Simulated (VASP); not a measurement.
# Lattice of ScGa3 across functionals and dispersion corrections, part 2 of 3

Which functional gives the lattice of ScGa3 as experiment finds it, and is a dearer one worth its cost? The start is a cell from a database of measured crystal structures.

VASP 6.6.1, plane waves and PAW; the level of theory is named at each step.

Still holding for the runs below: The k-mesh is coarse for a metal.

So far. Step 2 (Relaxation with LDA): It ends with forces that vanish by symmetry and a pressure of 0.10 GPa. The volume lies -6.6 % from that of the database's start, which holds the thermal and zero-point expansion of its experiment. LDA is known to overbind. The conventional cell has a = 4.003 Å.

## (3) Relaxation with PBEsol

This step: PBEsol; plane waves and PAW (Sc_sv, Ga_d) (VASP 6.6.1).

PBEsol restores the gradient expansion of exchange and is tuned for the cells of solids.

Input file INCAR:

```
SYSTEM = ScGa3
PREC = Accurate
ENCUT = 520
EDIFF = 1E-06
NELM = 100
ISMEAR = -1
SIGMA = 0.05
LREAL = .FALSE.
ALGO = Normal
GGA = PS
NBANDS = 31
LASPH = .TRUE.
LORBIT = 11
LWAVE = .FALSE.
LCHARG = .FALSE.
KPAR = 4
IBRION = 2
NSW = 60
ISIF = 3
EDIFFG = -0.01
```

Input file POSCAR:

```
ScGa3
1.0
    4.0950000000      0.0000000000      0.0000000000
    0.0000000000      4.0950000000      0.0000000000
    0.0000000000      0.0000000000      4.0950000000
Sc Ga
1 3
Direct
    0.0000000000      0.0000000000      0.0000000000
    0.0000000000      0.5000000000      0.5000000000
    0.5000000000      0.0000000000      0.5000000000
    0.5000000000      0.5000000000      0.0000000000
```

Input file KPOINTS:

```
Automatic mesh
0
Gamma
6 6 6
0 0 0
```

PAW data sets: Sc_sv and Ga_d (PBE family, release 64).

Command:

```console
mpirun -np 4 vasp_std
```

Output:

```text
[banner, memory and clock lines left out]
running    4 mpi-ranks, on    1 nodes
 distrk:  each k-point on    1 cores,    4 groups
 distr:  one band on    1 cores,    1 groups

 POSCAR found type information on POSCAR ScGa
 POSCAR found :  2 types and       4 ions
 [... a notice as in an earlier step ...]

 LDA part: xc-table for (Slater+PW92), standard interpolation
 POSCAR, INCAR and KPOINTS ok, starting setup
 FFT: planning ... GRIDC
 FFT: planning ... GRID_SOFT
 FFT: planning ... GRID
 WAVECAR not read
 entering main loop
       N       E                     dE             d eps       ncg     rms          rms(c)
DAV:   1     0.422180804176E+03    0.42218E+03   -0.23493E+04  1240   0.285E+03
DAV:   2     0.277216621785E+02   -0.39446E+03   -0.38633E+03  1240   0.634E+02
DAV:   3    -0.185263364998E+02   -0.46248E+02   -0.45375E+02  1473   0.184E+02
DAV:   4    -0.200635443080E+02   -0.15372E+01   -0.15105E+01  1575   0.347E+01
DAV:   5    -0.201069196455E+02   -0.43375E-01   -0.43321E-01  1542   0.638E+00    0.842E+00
DAV:   6    -0.189840188292E+02    0.11229E+01   -0.39836E+00  1664   0.163E+01    0.268E+00
DAV:   7    -0.189100929460E+02    0.73926E-01   -0.17498E-01  1489   0.408E+00    0.151E+00
DAV:   8    -0.188841324629E+02    0.25960E-01   -0.55672E-02  1652   0.175E+00    0.206E-01
DAV:   9    -0.188835271857E+02    0.60528E-03   -0.78711E-03  1413   0.104E+00    0.633E-02
DAV:  10    -0.188835006891E+02    0.26497E-04   -0.63380E-04  1724   0.278E-01    0.356E-02
DAV:  11    -0.188834866481E+02    0.14041E-04   -0.17031E-04  1562   0.154E-01    0.621E-03
DAV:  12    -0.188834876600E+02   -0.10119E-05   -0.15603E-05  1648   0.377E-02    0.143E-03
DAV:  13    -0.188834877335E+02   -0.73509E-07   -0.11559E-06  1016   0.988E-03
   1 F= -.18883488E+02 E0= -.18880467E+02  d E =-.188835E+02
 curvature:   0.00 expect dE= 0.000E+00 dE for cont linesearch  0.000E+00
 trial: gam= 0.00000 g(F)=  0.000E+00 g(S)=  0.367E-01 ort = 0.000E+00 (trialstep = 0.100E+01)
 search vector abs. value=  0.367E-01
 bond charge predicted
       N       E                     dE             d eps       ncg     rms          rms(c)
DAV:   1    -0.196022024735E+02   -0.71871E+00   -0.11750E+01  1240   0.430E+01    0.544E+00
DAV:   2    -0.190304285744E+02    0.57177E+00   -0.14139E+00  1240   0.167E+01    0.213E+00
DAV:   3    -0.189152410110E+02    0.11519E+00   -0.16850E-01  1478   0.493E+00    0.686E-01
DAV:   4    -0.188990821631E+02    0.16159E-01   -0.34796E-02  1657   0.186E+00    0.144E-01
DAV:   5    -0.188982376925E+02    0.84447E-03   -0.37223E-03  1701   0.551E-01    0.672E-02
DAV:   6    -0.188982428444E+02   -0.51519E-05   -0.63604E-04  1853   0.169E-01    0.254E-02
DAV:   7    -0.188982119604E+02    0.30884E-04   -0.14869E-04  1739   0.116E-01    0.411E-03
DAV:   8    -0.188982121004E+02   -0.13998E-06   -0.52688E-06  1184   0.214E-02
   2 F= -.18898212E+02 E0= -.18894952E+02  d E =-.147244E-01
 trial-energy change:   -0.014724  1 .order   -0.013613   -0.036659    0.009433
 step:   0.8170(harm=  0.7953)  dis= 0.00000  next Energy=   -18.899069 (dE=-0.156E-01)
 bond charge predicted
       N       E                     dE             d eps       ncg     rms          rms(c)
DAV:   1    -0.189224539170E+02   -0.24242E-01   -0.40586E-01  1240   0.832E+00    0.983E-01
DAV:   2    -0.189036364896E+02    0.18817E-01   -0.43439E-02  1240   0.280E+00    0.394E-01
DAV:   3    -0.188996101430E+02    0.40263E-02   -0.62404E-03  1491   0.983E-01    0.115E-01
DAV:   4    -0.188990543587E+02    0.55578E-03   -0.10338E-03  1607   0.336E-01    0.189E-02
DAV:   5    -0.188990367098E+02    0.17649E-04   -0.77285E-05  1671   0.857E-02    0.143E-02
DAV:   6    -0.188990360756E+02    0.63422E-06   -0.29397E-05  1570   0.331E-02    0.817E-03
DAV:   7    -0.188990339477E+02    0.21279E-05   -0.12106E-05  1580   0.276E-02    0.125E-03
DAV:   8    -0.188990339431E+02    0.45329E-08   -0.29130E-07   690   0.625E-03
   3 F= -.18899034E+02 E0= -.18895871E+02  d E =-.155462E-01
 curvature:  -0.39 expect dE=-0.124E-05 dE for cont linesearch -0.124E-05
 trial: gam=-0.00919 g(F)=  0.840E-65 g(S)=  0.315E-05 ort = 0.340E-03 (trialstep = 0.963E+00)
 search vector abs. value=  0.371E-09
 reached required accuracy - stopping structural energy minimisation
```

It took 17 s on 4 MPI ranks of Intel Xeon 6975P-C (Granite Rapids), shared host; peak memory 0.72 GiB.

Parts of OUTCAR (step 3):

```text
The static configuration has the point symmetry O_h .

 Found     20 irreducible k-points:

   NELECT =      50.0000    total number of electrons

 E-fermi :   6.5841

 k-point     1 :       0.0000    0.0000    0.0000
  band No.  band energies     occupation
    ...
     21       3.4006      2.00000
     22       3.4006      2.00000
     23       4.5597      2.00000
     24       4.5597      2.00000
     25       4.5597      2.00000
     26       8.3567      0.00000
     27       8.3567      0.00000
     28       8.3567      0.00000
     29       9.6558      0.00000
     30      10.2606      0.00000
    ...

 k-point     2 :       0.1667    0.0000    0.0000
  band No.  band energies     occupation
    ...
     21       1.7320      2.00000
     22       3.6180      2.00000
     23       4.6404      2.00000
     24       4.6404      2.00000
     25       5.8191      2.00000
     26       8.1632      0.00000
     27       8.1632      0.00000
     28       8.3832      0.00000
     29       8.7957      0.00000
     30      10.0701      0.00000
    ...

  Total       -0.0093323     -0.0093323     -0.0093323      0.0000000      0.0000000      0.0000000
  in kB       -0.2243500     -0.2243500     -0.2243500      0.0000000      0.0000000      0.0000000
  external PRESSURE =      -0.2243500 kB  Pullay stress =       0.0000000 kB

  energy-cutoff  :      520.00
  volume of cell :       66.65
      direct lattice vectors                 reciprocal lattice vectors
     4.054385961  0.000000000 -0.000000000     0.246646474  0.000000000 -0.000000000
    -0.000000000  4.054385961  0.000000000    -0.000000000  0.246646474 -0.000000000
     0.000000000  0.000000000  4.054385961     0.000000000 -0.000000000  0.246646474

 POSITION                                       TOTAL-FORCE (eV/Angst)
 -----------------------------------------------------------------------------------
      0.00000      0.00000      0.00000         0.000000     -0.000000      0.000000
     -0.00000      2.02719      2.02719        -0.000000      0.000000      0.000000
      2.02719      0.00000      2.02719         0.000000      0.000000      0.000000
      2.02719      2.02719      0.00000         0.000000     -0.000000      0.000000
 -----------------------------------------------------------------------------------
    total drift:                                0.000000      0.000000     -0.000000

  FREE ENERGIE OF THE ION-ELECTRON SYSTEM (eV)
  ---------------------------------------------------
  free  energy   TOTEN  =       -18.8990339431 eV

  energy  without entropy=      -18.8927086631  energy(sigma->0) =      -18.89587130

 total charge
# of ion       s       p       d       tot
------------------------------------------
    1        2.181   6.134   1.250   9.566
    2        0.945   0.756   9.965  11.667
    3        0.945   0.756   9.965  11.667
    4        0.945   0.756   9.965  11.667
--------------------------------------------------
tot          5.018   8.403  31.146  44.567

[... 8 parts as in an earlier step ...]

[... 5 further parts left out ...]
```

CONTCAR:

```
ScGa3
   1.00000000000000
     4.0543859614375490    0.0000000000000000   -0.0000000000000000
    -0.0000000000000000    4.0543859614375490    0.0000000000000000
     0.0000000000000000    0.0000000000000000    4.0543859614375490
  Sc              Ga
     1     3
Direct
     0.0000000000000000    0.0000000000000000    0.0000000000000000
     0.0000000000000000    0.5000000000000000    0.5000000000000000
     0.5000000000000000    0.0000000000000000    0.5000000000000000
     0.5000000000000000    0.5000000000000000    0.0000000000000000
```

The PAW data sets were made with PBE, which is usual practice but a small mismatch for other functionals.

Step by step:

| step | energy less that of the first step (eV) | largest force (eV/Å) | pressure (GPa) | volume (Å³) |
| --- | --- | --- | --- | --- |
| 1 | 0.0000 | 0.0000 | -2.35 | 68.67 |
| 2 | -0.0147 | 0.0000 | 0.63 | 66.20 |
| 3 | -0.0155 | 0.0000 | -0.02 | 66.65 |

| conventional cell, symmetrised | before | after | change |
| --- | --- | --- | --- |
| a (Å) | 4.095 | 4.054 | -1.0 % |
| b (Å) | 4.095 | 4.054 | -1.0 % |
| c (Å) | 4.095 | 4.054 | -1.0 % |
| volume (Å³/atom) | 17.17 | 16.66 | -2.9 % |

Final coordinates:

```cif
data_structure
_symmetry_space_group_name_H-M 'P 1'
_symmetry_Int_Tables_number 1
_cell_length_a 4.0544
_cell_length_b 4.0544
_cell_length_c 4.0544
_cell_angle_alpha 90.000
_cell_angle_beta 90.000
_cell_angle_gamma 90.000
_cell_volume 66.65
loop_
_atom_site_label
_atom_site_type_symbol
_atom_site_fract_x
_atom_site_fract_y
_atom_site_fract_z
_atom_site_occupancy
Sc1 Sc 0.00000 0.00000 0.00000 1
Ga2 Ga 0.00000 0.50000 0.50000 1
Ga3 Ga 0.50000 0.00000 0.50000 1
Ga4 Ga 0.50000 0.50000 0.00000 1
```

Numbers from this step:

* free energy (TOTEN): -18.90 eV
* energy at zero smearing: -18.90 eV
* Fermi energy: 6.584 eV
* pressure: -0.02244 GPa
* SCF cycles over all ionic steps: 29

It ends at 16.66 Å³/atom, -2.9 % from the start, with -0.02 GPa left. The conventional cell has a = 4.054 Å.

## (4) Relaxation with r2SCAN

This step: r2SCAN; plane waves and PAW (Sc_sv, Ga_d) (VASP 6.6.1).

r2SCAN adds the kinetic-energy density, costs more than a GGA and is run with LASPH.

INCAR: that of step 3 with these lines changed.

```diff
@@ -9,5 +9,5 @@
 ALGO = Normal
-GGA = PS
+METAGGA = R2SCAN
+LASPH = .TRUE.
 NBANDS = 31
-LASPH = .TRUE.
 LORBIT = 11
```

POSCAR is that of step 3.

KPOINTS is that of step 3.

Command:

```console
mpirun -np 4 vasp_std
```

Output:

```text
[banner, memory and clock lines left out]
running    4 mpi-ranks, on    1 nodes
[...]
[... a notice as in an earlier step ...]

 LDA part: xc-table for (None), standard interpolation
 POSCAR, INCAR and KPOINTS ok, starting setup
[...]
entering main loop
       N       E                     dE             d eps       ncg     rms          rms(c)
DAV:   1     0.401817566772E+03    0.40182E+03   -0.24194E+04  1240   0.294E+03
DAV:   2    -0.508391719212E+01   -0.40690E+03   -0.39845E+03  1248   0.659E+02
DAV:   3    -0.530393807286E+02   -0.47955E+02   -0.46993E+02  1494   0.190E+02
DAV:   4    -0.546837647043E+02   -0.16444E+01   -0.16289E+01  1589   0.365E+01
[...]
DAV:  12    -0.478021112781E+02   -0.18029E-05   -0.40169E-06  1241   0.180E-02    0.193E-03
DAV:  13    -0.478021081092E+02    0.31689E-05   -0.67577E-07   923   0.792E-03    0.359E-04
DAV:  14    -0.478021082306E+02   -0.12139E-06   -0.13297E-07   788   0.537E-03
   1 F= -.47802108E+02 E0= -.47799480E+02  d E =-.478021E+02
[...]
DAV:  10    -0.478034030955E+02    0.54351E-07   -0.27299E-08   676   0.229E-03
   2 F= -.47803403E+02 E0= -.47800653E+02  d E =-.129486E-02
 trial-energy change:   -0.001295  1 .order   -0.001108   -0.002981    0.000765
 step:   0.8366(harm=  0.7957)  dis= 0.00000  next Energy=   -47.803465 (dE=-0.136E-02)
[...]
N       E                     dE             d eps       ncg     rms          rms(c)
DAV:   1    -0.478049463892E+02   -0.15432E-02   -0.25296E-02  1247   0.208E+00    0.245E-01
DAV:   2    -0.478037446607E+02    0.12017E-02   -0.24753E-03  1262   0.663E-01    0.102E-01
DAV:   3    -0.478034646006E+02    0.28006E-03   -0.44558E-04  1477   0.266E-01    0.286E-02
DAV:   4    -0.478034457443E+02    0.18856E-04   -0.66075E-05  1612   0.872E-02    0.533E-03
DAV:   5    -0.478034435110E+02    0.22333E-05   -0.46210E-06  1311   0.217E-02    0.197E-03
DAV:   6    -0.478034470310E+02   -0.35200E-05   -0.76411E-07   967   0.908E-03    0.172E-03
DAV:   7    -0.478034487913E+02   -0.17603E-05   -0.24750E-07   641   0.668E-03    0.125E-03
DAV:   8    -0.478034482285E+02    0.56274E-06   -0.72453E-08   627   0.322E-03
   3 F= -.47803448E+02 E0= -.47800720E+02  d E =-.134000E-02
[...]
reached required accuracy - stopping structural energy minimisation
```

The job ended after 57 s (4 MPI ranks; peak memory 0.75 GiB; 3.7 min of CPU time).

OUTCAR, selected parts (step 4):

```text
  Total        0.0149969      0.0149969      0.0149969      0.0000000      0.0000000      0.0000000
  in kB        0.3529631      0.3529631      0.3529631      0.0000000      0.0000000      0.0000000
  external PRESSURE =       0.3529631 kB  Pullay stress =       0.0000000 kB

 POSITION                                       TOTAL-FORCE (eV/Angst)
 -----------------------------------------------------------------------------------
      0.00000      0.00000      0.00000         0.000000      0.000000      0.000000
     -0.00000      2.04157      2.04157        -0.000000      0.000000      0.000000
      2.04157     -0.00000      2.04157         0.000000      0.000000      0.000000
      2.04157      2.04157     -0.00000         0.000000     -0.000000      0.000000
 -----------------------------------------------------------------------------------
    total drift:                                0.000000      0.000000     -0.000000

  FREE ENERGIE OF THE ION-ELECTRON SYSTEM (eV)
  ---------------------------------------------------
  free  energy   TOTEN  =       -47.8034482285 eV

  energy  without entropy=      -47.7979920593  energy(sigma->0) =      -47.80072014

[... 2 parts as in an earlier step ...]

[... 2 further parts left out ...]
[key lines of the parts left out:]
E-fermi :   6.5147
```

Relaxation path:

| step | energy less that of the first step (eV) | largest force (eV/Å) | pressure (GPa) | volume (Å³) |
| --- | --- | --- | --- | --- |
| 1 | 0.0000 | 0.0000 | -0.67 | 68.67 |
| 2 | -0.0013 | 0.0000 | 0.17 | 67.96 |
| 3 | -0.0013 | 0.0000 | 0.04 | 68.07 |

| conventional cell, symmetrised | before | after | change |
| --- | --- | --- | --- |
| a (Å) | 4.095 | 4.083 | -0.3 % |
| b (Å) | 4.095 | 4.083 | -0.3 % |
| c (Å) | 4.095 | 4.083 | -0.3 % |
| volume (Å³/atom) | 17.17 | 17.02 | -0.9 % |

The relaxed structure:

```xyz
4
Lattice="4.0831 0.0000 0.0000 0.0000 4.0831 0.0000 0.0000 0.0000 4.0831" Properties=species:S:1:pos:R:3 pbc="T T T"
Sc    0.0000    0.0000    0.0000
Ga    0.0000    2.0416    2.0416
Ga    2.0416    0.0000    2.0416
Ga    2.0416    2.0416    0.0000
```

It ends at 17.02 Å³/atom, -0.9 % from the start, with 0.04 GPa left. The conventional cell has a = 4.083 Å.

## (5) Relaxation with r2SCAN + rVV10

This step: r2SCAN with rVV10; plane waves and PAW (Sc_sv, Ga_d) (VASP 6.6.1).

LUSE_VDW switches on a nonlocal correlation term for dispersion.

INCAR: that of step 4 with these lines changed.

```diff
@@ -10,2 +10,6 @@
 METAGGA = R2SCAN
+LUSE_VDW = .TRUE.
+IVDW_NL = 2
+BPARAM = 11.95
+CPARAM = 0.0093
 LASPH = .TRUE.
```

POSCAR is that of step 4.

KPOINTS is that of step 4.

Command:

```console
mpirun -np 4 vasp_std
```

Output:

```text
[banner, memory and clock lines left out]
running    4 mpi-ranks, on    1 nodes
[...]
|                                                                             |
|               ----> ADVICE to this user running VASP <----                  |
|                                                                             |
|     You have switched on vdW-DFT.                                           |
|     This routine was written and supplied by Jiri Klimes. We recommend      |
|     that you carefully read and cite the following publications:            |
|       J. Klimes, D.R. Bowler, A. Michelides                                 |
|          J. Phys.: Cond Matt. 22 022201 (2010)                              |
|       J. Klimes, D.R. Bowler, A. Michelides                                 |
|          Phys. Rev. B. 83, 195131 (2011)                                    |
|     and references therein.                                                 |
|                                                                             |

[...]
DAV:   6    -0.464003425845E+02   -0.10442E-04   -0.75198E-06  1403   0.190E-02    0.280E-03
Total rVV10 correction in eV:      1.3999858    53.9906571
Total rVV10 correction in eV:      1.3999858    53.9906571
Total rVV10 correction in eV:      1.3999858    53.9906571
Total rVV10 correction in eV:      1.3999858    53.9906571
DAV:   7    -0.464003449995E+02   -0.24150E-05   -0.10083E-06   990   0.118E-02    0.738E-04
Total rVV10 correction in eV:      1.3999848    53.9906571
Total rVV10 correction in eV:      1.3999848    53.9906571
Total rVV10 correction in eV:      1.3999848    53.9906571
Total rVV10 correction in eV:      1.3999848    53.9906571
DAV:   8    -0.464003454932E+02   -0.49370E-06   -0.18354E-07   634   0.531E-03
Total rVV10 correction in eV:      1.3999838    53.9906571
Total rVV10 correction in eV:      1.3999838    53.9906571
Total rVV10 correction in eV:      1.3999838    53.9906571
Total rVV10 correction in eV:      1.3999838    53.9906571
Total rVV10 correction in eV:      1.3999846    53.9906571
Total rVV10 correction in eV:      1.3999846    53.9906571
Total rVV10 correction in eV:      1.3999846    53.9906571
Total rVV10 correction in eV:      1.3999846    53.9906571
   3 F= -.46400345E+02 E0= -.46397426E+02  d E =-.808281E-02
[...]
reached required accuracy - stopping structural energy minimisation
```

Run time: 1.9 min. Hardware: 4 MPI ranks; peak memory 1.2 GiB; 7.5 min of CPU time.

From OUTCAR (step 5):

```text
  Total        0.0091409      0.0091409      0.0091409      0.0000000     -0.0000000      0.0000000
  in kB        0.2179165      0.2179165      0.2179165      0.0000000     -0.0000000      0.0000000
  external PRESSURE =       0.2179165 kB  Pullay stress =       0.0000000 kB

 POSITION                                       TOTAL-FORCE (eV/Angst)
 -----------------------------------------------------------------------------------
      0.00000      0.00000      0.00000         0.000000      0.000000      0.000000
     -0.00000      2.03285      2.03285        -0.000000     -0.000000      0.000000
      2.03285     -0.00000      2.03285         0.000000     -0.000000      0.000000
      2.03285      2.03285      0.00000         0.000000      0.000000      0.000000
 -----------------------------------------------------------------------------------
    total drift:                                0.000000      0.000000     -0.000000

  FREE ENERGIE OF THE ION-ELECTRON SYSTEM (eV)
  ---------------------------------------------------
  free  energy   TOTEN  =       -46.4003454932 eV

  energy  without entropy=      -46.3945069279  energy(sigma->0) =      -46.39742621

[... 2 parts as in an earlier step ...]

[... 2 further parts left out ...]
[key lines of the parts left out:]
E-fermi :   6.6210
```

The steps of the relaxation:

| step | energy less that of the first step (eV) | largest force (eV/Å) | pressure (GPa) | volume (Å³) |
| --- | --- | --- | --- | --- |
| 1 | 0.0000 | 0.0000 | -1.70 | 68.67 |
| 2 | -0.0076 | 0.0000 | 0.46 | 66.87 |
| 3 | -0.0081 | 0.0000 | 0.02 | 67.21 |

| conventional cell, symmetrised | before | after | change |
| --- | --- | --- | --- |
| a (Å) | 4.095 | 4.066 | -0.7 % |
| b (Å) | 4.095 | 4.066 | -0.7 % |
| c (Å) | 4.095 | 4.066 | -0.7 % |
| volume (Å³/atom) | 17.17 | 16.80 | -2.1 % |

Final coordinates:

```xyz
4
Lattice="4.0657 0.0000 0.0000 0.0000 4.0657 0.0000 0.0000 0.0000 4.0657" Properties=species:S:1:pos:R:3 pbc="T T T"
Sc    0.0000    0.0000    0.0000
Ga    0.0000    2.0329    2.0329
Ga    2.0329    0.0000    2.0329
Ga    2.0329    2.0329    0.0000
```

It ends at 16.80 Å³/atom, -2.1 % from the start, with 0.02 GPa left. The conventional cell has a = 4.066 Å. Against plain r2SCAN, the dispersion term moves a by -0.4 %.

[end of part 2 of 3]

[Lines on the potential files, build, host, timing and source positions are cut from VASP's logs without a mark.]

[Logs are printed without paths, hosts, clocks, repeated set-up lines and the standing remarks that a program may print on its own settings, such as how far it seeks lower states.]

[Hosts, paths, dates, database ids (printed as entryN), source tags and the programs' standing remarks are cut or masked in the printed files.]

[A measured line is paired with the nearest computed mode of its activity, which favours agreement.]

[In band tables of VASP the shares of atoms and orbitals are scaled to a sum of 1 inside the atoms' spheres.]
